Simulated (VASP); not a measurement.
# Ti3InC (P4/mmm) in VASP: a series of runs

Runs on Ti3InC. Level: PBEsol. Tasks: single point.

All numbers are computed with VASP 6.6.1; they aren't measurements. Logs are shortened: lines on timing, memory, paths and dates and some standing lists are left out, and cuts for length are marked.

## Step 1: The cell of the first run

It takes space group P4/mmm (No. 123, tetragonal). Conventional cell: a = 4.032 Å, b = 4.032 Å, c = 4.553 Å, α = 90.00°, β = 90.00°, γ = 90.00°. Ti (site symmetry 4/mmm) has 2 C at 2.28 Å and 4 In at 2.85 Å and 8 Ti at 3.04 Å within 3.1 Å. Ti (site symmetry mmm) has 2 C at 2.02 Å within 2.7 Å. Within 3.8 Å of In (site symmetry 4/mmm) lie 12 Ti at 2.85 to 3.04 Å and 8 C at 3.65 Å. C (site symmetry 4/mmm) has 6 Ti at 2.02 to 2.28 Å within 2.7 Å.

## Step 2: Single point, PBEsol (14.81 Å³/atom)

INCAR reads:

```
SYSTEM = Ti3InC
PREC = Accurate ; ENCUT = 520
EDIFF = 1E-6 ; ISMEAR = 0
SIGMA = 0.15 ; LREAL = .False.
LASPH = .True. ; NELM = 60
ALGO = Normal ; ISIF = 2
LWAVE = .False. ; LCHARG = .False.
GGA = PS ; NBANDS = 34
```

KPOINTS reads:

```
Automatic mesh
0
Gamma
  10 10 10
  0 0 0
```

POSCAR reads:

```
Ti3InC
1.0
    4.0324844425      0.0000000000      0.0000000000
    0.0000000000      4.0324844425      0.0000000000
    0.0000000000      0.0000000000      4.5526749356
Ti In C
3 1 1
Direct
    0.5000000000      0.5000000000      0.0000000000
    0.5000000000      0.0000000000      0.5000000000
    0.0000000000      0.5000000000      0.5000000000
    0.0000000000      0.0000000000      0.0000000000
    0.5000000000      0.5000000000      0.5000000000
```

Potentials or basis: VASP PAW PBE potentials, release 64 (Ti_sv, In_d, C).

On the command line:

```
$ cat potpaw_PBE.64/Ti_sv/POTCAR potpaw_PBE.64/In_d/POTCAR potpaw_PBE.64/C/POTCAR > POTCAR
$ mpirun -np 1 vasp_std > vasp.out
```

OUTCAR:

```text
SYSTEM = Ti3InC
   PREC = Accurate
   ENCUT = 520
   EDIFF = 1E-6
   ISMEAR = 0
   LREAL = .False.
   LASPH = .True.
   NELM = 60
   ISIF = 2
   GGA = PS

 ion  position               nearest neighbor table
   1  0.500  0.500  0.000-   5 2.28   5 2.28   4 2.85   4 2.85   4 2.85   4 2.85
   2  0.500  0.000  0.500-   5 2.02   5 2.02   3 2.85   3 2.85   3 2.85   3 2.85   4 3.04   4 3.04
                             4 3.04   4 3.04
   3  0.000  0.500  0.500-   5 2.02   5 2.02   2 2.85   2 2.85   2 2.85   2 2.85   4 3.04   4 3.04
                             4 3.04   4 3.04
   4  0.000  0.000  0.000-   1 2.85   1 2.85   1 2.85   1 2.85   3 3.04   2 3.04   3 3.04   3 3.04
                             3 3.04   2 3.04   2 3.04   2 3.04
   5  0.500  0.500  0.500-   2 2.02   3 2.02   2 2.02   3 2.02   1 2.28   1 2.28

  LATTYP: Found a simple tetragonal cell.
 ALAT       =     4.0324844425
 C/A-ratio  =     1.1290000000

  Lattice vectors:

 A1 = (   4.0324844425,   0.0000000000,   0.0000000000)
 A2 = (   0.0000000000,   4.0324844425,   0.0000000000)
 A3 = (   0.0000000000,   0.0000000000,   4.5526749356)

Analysis of symmetry for initial positions (statically):
=====================================================================
 Subroutine PRICEL returns:
 Original cell was already a primitive cell.

 Routine SETGRP: Setting up the symmetry group for a
 simple tetragonal supercell.

 Subroutine GETGRP returns: Found 16 space group operations
 (whereof 16 operations were pure point group operations)
 out of a pool of 16 trial point group operations.

The static configuration has the point symmetry D_4h.

Analysis of symmetry for dynamics (positions and initial velocities):
=====================================================================
 Subroutine PRICEL returns:
 Original cell was already a primitive cell.

 Routine SETGRP: Setting up the symmetry group for a
 simple tetragonal supercell.

 Subroutine GETGRP returns: Found 16 space group operations
 (whereof 16 operations were pure point group operations)
 out of a pool of 16 trial point group operations.

The dynamic configuration has the point symmetry D_4h.

 Subroutine INISYM returns: Found 16 space group operations
 (whereof 16 operations are pure point group operations),
 and found     1 'primitive' translations

----------------------------------------------------------------------------------------

                                     Primitive cell
[... 86 lines left out ...]
   NGXF,Y,Z  is equivalent  to a cutoff of  24.74, 24.74, 26.29 a.u.
 SYSTEM =  Ti3InC
   PREC   = accura    normal or accurate (medium, high low for compatibility)
   ISTART =      0    job   : 0-new  1-cont  2-samecut
   ICHARG =      2    charge: 1-file 2-atom 10-const
   ISPIN  =      1    spin polarized calculation?
   LNONCOLLINEAR =      F non collinear calculations
   LSORBIT =      F    spin-orbit coupling
   LASPH  =      T    aspherical Exc in radial PAW
   ENCUT  =  520.0 eV  38.22 Ry    6.18 a.u.   7.50  7.50  8.46*2*pi/ulx,y,z
   NELM   =     60;   NELMIN=  2; NELMDL= -5     # of ELM steps
   EDIFF  = 0.1E-05   stopping-criterion for ELM
   LREAL  =      F    real-space projection
[... 7 lines left out ...]
   TEBEG  =    0.0;   TEEND  =   0.0 temperature during run
   PSTRESS=    0.0 pullay stress
   NELECT =      53.0000    total number of electrons
   NUPDOWN=      -1.0000    fix difference up-down
   EMIN   =  10.00;   EMAX   =-10.00  energy-range for DOS
   EFERMI =   0.00;   METHOD = LEGACY
   ISMEAR =     0;   SIGMA  =   0.15  broadening in eV -4-tet -1-fermi 0-gaus
   EFERMI_NEDOS =   21; number of points for ismear=-14 and -15
   IALGO  =     38    algorithm
   IMIX   =      4    mixing-type and parameters
     AMIX     =   0.40;   BMIX     =  1.00
     AMIX_MAG =   1.60;   BMIX_MAG =  1.00
  volume/ion in A,a.u.               =      14.81        99.92
  Fermi-wavevector in a.u.,A,eV,Ry     =   1.464523  2.767547 29.182139  2.144827
  Thomas-Fermi vector in A             =   2.580489
   LORBIT       =      0    0 simple, 1 ext, 2 COOP (PROOUT), +10 PAW based schemes
   GGA     = PS    functional components
   LHFCALC =     F    Hartree Fock is set to
   AEXX    =    0.0000 exact exchange contribution
   IVDW    =     0    specifies the selected vdW correction
   LEPSILON=     F    determine dielectric tensor
   LRPA    =     F    only Hartree local field effects (RPA)
 non-spin polarized calculation
 Gauss-broadening in eV      SIGMA  =   0.15
  energy-cutoff  :      520.00
  volume of cell :       74.03
 maximum number of plane-waves:      2025
 NGX is ok and might be reduce to    30
   NGX = 15   NGY = 15   NGZ = 17

 number of electron      53.0000008 magnetization

 Free energy of the ion-electron system (eV)
  ---------------------------------------------------
  ext. energy  EPLUGINS =         0.00000000
  ---------------------------------------------------
  free energy    TOTEN  =       -40.27637837 eV

  energy without entropy =      -40.21924738  energy(sigma->0) =      -40.24781287

 E-fermi :   9.3441     XC(G=0): -12.0333

 val. band max:        9.3424660562   @ k =   0.5000   0.2000   0.4000
 cond. band min:       9.3446189521   @ k =   0.5000   0.4000   0.4000
 fundamental gap:      0.0021528959
 Fermi energy:         9.3441199297

 k-point     1 :       0.0000    0.0000    0.0000
  band No.  band energies     occupation
      1     -47.3675      2.00000
      2     -47.1451      2.00000
      3     -47.0384      2.00000
      4     -23.8380      2.00000
      5     -23.8380      2.00000
      6     -23.8029      2.00000
[... 877 lines left out ...]
     33      12.0572      0.00000
     34      12.4746      0.00000

 [... further k-points ...]
[... 5 lines left out ...]
  --------------------------------------------------------------------------------------
  -------------------------------------------------------------------------------------
  Total        5.3498711      5.3498711     -6.7335301      0.0000000      0.0000000      0.0000000
  in kB      115.7822149    115.7822149   -145.7274429      0.0000000      0.0000000      0.0000000
  external PRESSURE =      28.6123290 kB  Pullay stress =       0.0000000 kB

 VOLUME and BASIS-vectors are now :
 -----------------------------------------------------------------------------
  energy-cutoff  :      520.00
  volume of cell :       74.03
      direct lattice vectors                 reciprocal lattice vectors
     4.032484443  0.000000000  0.000000000     0.247986078  0.000000000  0.000000000
     0.000000000  4.032484443  0.000000000     0.000000000  0.247986078  0.000000000
     0.000000000  0.000000000  4.552674936     0.000000000  0.000000000  0.219651087

 POSITION                                       TOTAL-FORCE (eV/Angst)
 -----------------------------------------------------------------------------------
      2.01624      2.01624      0.00000         0.000000      0.000000      0.000000
      2.01624      0.00000      2.27634         0.000000      0.000000      0.000000
      0.00000      2.01624      2.27634         0.000000      0.000000      0.000000
      0.00000      0.00000      0.00000         0.000000      0.000000      0.000000
      2.01624      2.01624      2.27634         0.000000      0.000000      0.000000
 -----------------------------------------------------------------------------------
    total drift:                                0.000000      0.000000     -0.000000

  FREE ENERGIE OF THE ION-ELECTRON SYSTEM (eV)
  ---------------------------------------------------
  free  energy   TOTEN  =       -40.2763783662 eV

  energy  without entropy=      -40.2192473810  energy(sigma->0) =      -40.24781287
```

OSZICAR:

```text
N       E                     dE             d eps       ncg     rms          rms(c)
DAV:   1     0.655152677956E+03    0.65515E+03   -0.26069E+04  8616   0.203E+03
DAV:   2     0.414839122724E+02   -0.61367E+03   -0.60235E+03  8610   0.571E+02
DAV:   3    -0.406269587466E+02   -0.82111E+02   -0.80573E+02 13104   0.192E+02
DAV:   4    -0.494220782292E+02   -0.87951E+01   -0.87083E+01 13972   0.550E+01
DAV:   5    -0.499597005879E+02   -0.53762E+00   -0.53725E+00 12600   0.117E+01    0.247E+01
DAV:   6    -0.404991469348E+02    0.94606E+01   -0.67591E+01 12392   0.533E+01    0.785E+00
DAV:   7    -0.412764920011E+02   -0.77735E+00   -0.19764E+01 12416   0.230E+01    0.815E+00
DAV:   8    -0.402940802744E+02    0.98241E+00   -0.48628E+00 11674   0.111E+01    0.381E+00
DAV:   9    -0.402758137064E+02    0.18267E-01   -0.39499E-01 12898   0.461E+00    0.140E+00
DAV:  10    -0.402755852260E+02    0.22848E-03   -0.83594E-02 11696   0.243E+00    0.676E-01
DAV:  11    -0.402763372477E+02   -0.75202E-03   -0.23957E-02 13092   0.141E+00    0.233E-01
DAV:  12    -0.402763691956E+02   -0.31948E-04   -0.56668E-03 12892   0.579E-01    0.614E-02
DAV:  13    -0.402763842550E+02   -0.15059E-04   -0.40450E-04 11040   0.198E-01    0.302E-02
DAV:  14    -0.402763788834E+02    0.53716E-05   -0.51953E-05 12630   0.633E-02    0.107E-02
DAV:  15    -0.402763788166E+02    0.66761E-07   -0.13322E-05 11060   0.234E-02    0.490E-03
DAV:  16    -0.402763783662E+02    0.45043E-06   -0.17311E-06  6338   0.983E-03
   1 F= -.40276378E+02 E0= -.40247813E+02  d E =-.571310E-01
```

stdout:

```text
POSCAR found type information on POSCAR TiInC
 POSCAR found :  3 types and       5 ions
 scaLAPACK will be used
 -----------------------------------------------------------------------------
|                                                                             |
|                                                                             |
|     You enforced a specific xc type in the INCAR file but a different       |
|     I HOPE YOU KNOW WHAT YOU ARE DOING!                                     |
|                                                                             |
 -----------------------------------------------------------------------------

 LDA part: xc-table for (Slater+PW92), standard interpolation
 POSCAR, INCAR and KPOINTS ok, starting setup
 FFT: planning ... GRIDC
 FFT: planning ... GRID_SOFT
 FFT: planning ... GRID
 WAVECAR not read
 entering main loop
```

Run time: 2.5 min. Hardware: 1 thread of Intel Xeon 6975P-C (Granite Rapids), shared host; peak memory 0.38 GiB.

Results:

```
Free energy            : -40.2764 eV
Pressure               : 2.9 GPa
Band gap on the k mesh : zero (an odd number of electrons rules out a gap without spin polarisation)
```

Levels at points of the mesh, in eV from the Fermi level:
```
           k point  band 23  band 24  band 25  band 26  band 27  band 28  band 29  band 30  band 31  band 32
(0.00, 0.00, 0.00)    -1.38    -1.27    -1.20    -1.20    -1.14     1.35     1.66     1.78     1.78     2.08
(0.50, 0.00, 0.00)    -2.31    -1.96    -1.23    -0.83    -0.16     0.96     1.13     1.16     1.52     1.77
(0.50, 0.50, 0.00)    -2.33    -2.33    -1.86     0.13     0.13     0.58     0.58     1.41     1.75     2.01
(0.00, 0.00, 0.50)    -1.82    -1.20    -1.20    -1.14    -0.26     0.01     1.09     1.67     1.89     1.89
(0.50, 0.00, 0.50)    -2.34    -2.26    -1.33    -0.02     0.37     0.53     0.87     0.97     1.60     1.77
(0.50, 0.50, 0.50)    -1.62    -1.62    -1.32    -0.17    -0.17     0.56     0.56     0.92     1.20     1.57
```

Caveat: the stress differs along the axes, from -15 to 12 GPa; the PAW data sets were made with another functional, which shifts forces and pressure a little; spin-orbit coupling is left out, which moves the levels of the heavy elements.

## Step 3: Single point, PBEsol (14.81 Å³/atom)

INCAR reads:

```
PREC = Accurate
ENCUT = 520
EDIFF = 1E-7
ISMEAR = 0
SIGMA = 0.15
LREAL = F
LASPH = T
NELM = 100
ALGO = Normal
ISIF = 2
LWAVE = F
LCHARG = T
GGA = PS
LELF = T
LVHAR = T
NBANDS = 34
```

KPOINTS reads:

```
Automatic mesh
0
Gamma
  10 10 10
```

POSCAR: that of step 2 with these lines changed.

```diff
@@ -2,5 +2,5 @@
 1.0
-    4.0324844425      0.0000000000      0.0000000000
-    0.0000000000      4.0324844425      0.0000000000
-    0.0000000000      0.0000000000      4.5526749356
+    4.3722850336      0.0000000000      0.0000000000
+    0.0000000000      4.3722850336      0.0000000000
+    0.0000000000      0.0000000000      3.8725328543
 Ti In C
```

Potentials or basis: VASP PAW PBE potentials, release 64 (Ti_sv, In_d, C).

On the command line:

```
$ cat potpaw_PBE.64/Ti_sv/POTCAR potpaw_PBE.64/In_d/POTCAR potpaw_PBE.64/C/POTCAR > POTCAR
$ mpirun -np 1 vasp_std > vasp.out
```

Run time: 2.3 min. Hardware: 1 thread of Intel Xeon 6975P-C (Granite Rapids), shared host; peak memory 0.4 GiB.

Results (log left out):

| Quantity | Value |
| --- | --- |
| Free energy | -40.2017 eV |
| Pressure | 2.9 GPa |
| Band gap on the k mesh | zero (an odd number of electrons rules out a gap without spin polarisation) |

Stress tensor (GPa, compression positive):
```
-7.52  0.00  0.00
 0.00 -7.52  0.00
 0.00  0.00 23.73
```

Levels at points of the mesh, in eV from the Fermi level:
```csv
k point,band 23,band 24,band 25,band 26,band 27,band 28,band 29,band 30,band 31,band 32
"(0.00, 0.00, 0.00)",-1.38,-1.28,-1.14,-1.14,-0.77,1.44,1.44,1.81,1.98,2.23
"(0.50, 0.00, 0.00)",-1.78,-1.54,-0.94,-0.93,-0.31,0.28,1.06,1.54,1.64,1.86
"(0.50, 0.50, 0.00)",-2.21,-2.21,-1.11,0.20,0.20,0.63,0.63,0.98,1.37,1.71
"(0.00, 0.00, 0.50)",-3.08,-1.74,-1.74,-0.92,0.00,1.12,1.12,1.18,1.30,1.88
"(0.50, 0.00, 0.50)",-2.44,-2.34,-1.74,0.05,0.13,0.24,1.10,1.12,1.83,1.96
"(0.50, 0.50, 0.50)",-1.83,-1.41,-1.41,-0.36,0.07,0.31,0.31,1.23,1.23,1.64
```

Caveat: the stress differs along the axes, from -8 to 24 GPa; the PAW data sets were made with another functional, which shifts forces and pressure a little; spin-orbit coupling is left out, which moves the levels of the heavy elements.

## Step 4: Single point, PBEsol (15.40 Å³/atom)

This run uses another cell than the first one, of 15.40 Å³/atom.

INCAR reads:

```
SYSTEM = Ti3InC
  PREC = Accurate
  ENCUT = 520
  EDIFF = 1E-6
  ISMEAR = 0
  SIGMA = 0.15
  LREAL = .FALSE.
  LASPH = .TRUE.
  NELM = 100
  ALGO = Normal
  ISIF = 2
  LWAVE = .FALSE.
  LCHARG = .TRUE.
  GGA = PS
  LELF = .TRUE.
  LVHAR = .TRUE.
  NBANDS = 34
```

KPOINTS reads:

```
regular mesh
0
G
  10 10 10
  0 0 0
```

POSCAR: that of step 3 with these lines changed.

```diff
@@ -2,5 +2,5 @@
 1.0
-    4.3722850336      0.0000000000      0.0000000000
-    0.0000000000      4.3722850336      0.0000000000
-    0.0000000000      0.0000000000      3.8725328543
+    4.3410972532      0.0000000000      0.0000000000
+    0.0000000000      4.3410972532      0.0000000000
+    0.0000000000      0.0000000000      4.0854066250
 Ti In C
```

On the command line:

```
$ cat potpaw_PBE.64/Ti_sv/POTCAR potpaw_PBE.64/In_d/POTCAR potpaw_PBE.64/C/POTCAR > POTCAR
$ mpirun -np 1 vasp_std > vasp.out
```

Run time: 1.8 min. Hardware: 1 thread of Intel Xeon 6975P-C (Granite Rapids), shared host; peak memory 0.4 GiB.

Results (log left out):

- Free energy: -40.5962 eV
- Pressure: -5.0 GPa
- Band gap on the k mesh: zero (an odd number of electrons rules out a gap without spin polarisation)

Stress tensor (GPa, compression positive):
```
-9.40  0.00  0.00
 0.00 -9.40  0.00
 0.00  0.00  3.94
```

Levels at points of the mesh, in eV from the Fermi level:
```csv
k point,band 24,band 25,band 26,band 27,band 28,band 29,band 30,band 31
"(0.00, 0.00, 0.00)",-1.34,-1.33,-1.24,-1.24,1.33,1.33,1.59,1.82
"(0.50, 0.00, 0.00)",-1.65,-1.26,-1.01,-0.32,0.35,0.91,1.35,1.52
"(0.50, 0.50, 0.00)",-2.23,-1.37,0.23,0.23,0.36,0.36,1.02,1.19
"(0.00, 0.00, 0.50)",-1.65,-1.65,-0.97,-0.19,0.83,0.97,1.16,1.16
"(0.50, 0.00, 0.50)",-2.30,-1.66,0.13,0.14,0.19,0.64,1.07,1.42
"(0.50, 0.50, 0.50)",-1.58,-1.58,-0.05,0.18,0.28,0.28,0.71,0.71
```

Caveat: the stress differs along the axes, from -9 to 4 GPa; the PAW data sets were made with another functional, which shifts forces and pressure a little; spin-orbit coupling is left out, which moves the levels of the heavy elements.

## Step 5: Overview

| cell | gap on the mesh (eV) | pressure (GPa) |
| --- | --- | --- |
| a = 4.032, b = 4.032, c = 4.553 Å, 5 atoms | none | 2.9 |
| a = 4.372, b = 4.372, c = 3.873 Å, 5 atoms | none | 2.9 |
| a = 4.341, b = 4.341, c = 4.085 Å, 5 atoms | none | -5.0 |

Alike in all rows: task single point; level PBEsol; potentials or basis VASP PAW PBE potentials, release 64 (Ti_sv, In_d, C); no spin polarisation; k mesh 10 × 10 × 10; cutoff (eV) 520; smearing gaussian 0.15 eV.

Caveats: the PAW data sets were made with another functional, which shifts forces and pressure a little; spin-orbit coupling is left out, which moves the levels of the heavy elements; the stress differs along the axes, from -15 to 12 GPa (at least some runs); the stress differs along the axes, from -8 to 24 GPa (at least some runs); the stress differs along the axes, from -9 to 4 GPa (at least some runs).

Total energies depend on the potentials used, so only differences within one code and one set of settings carry meaning.
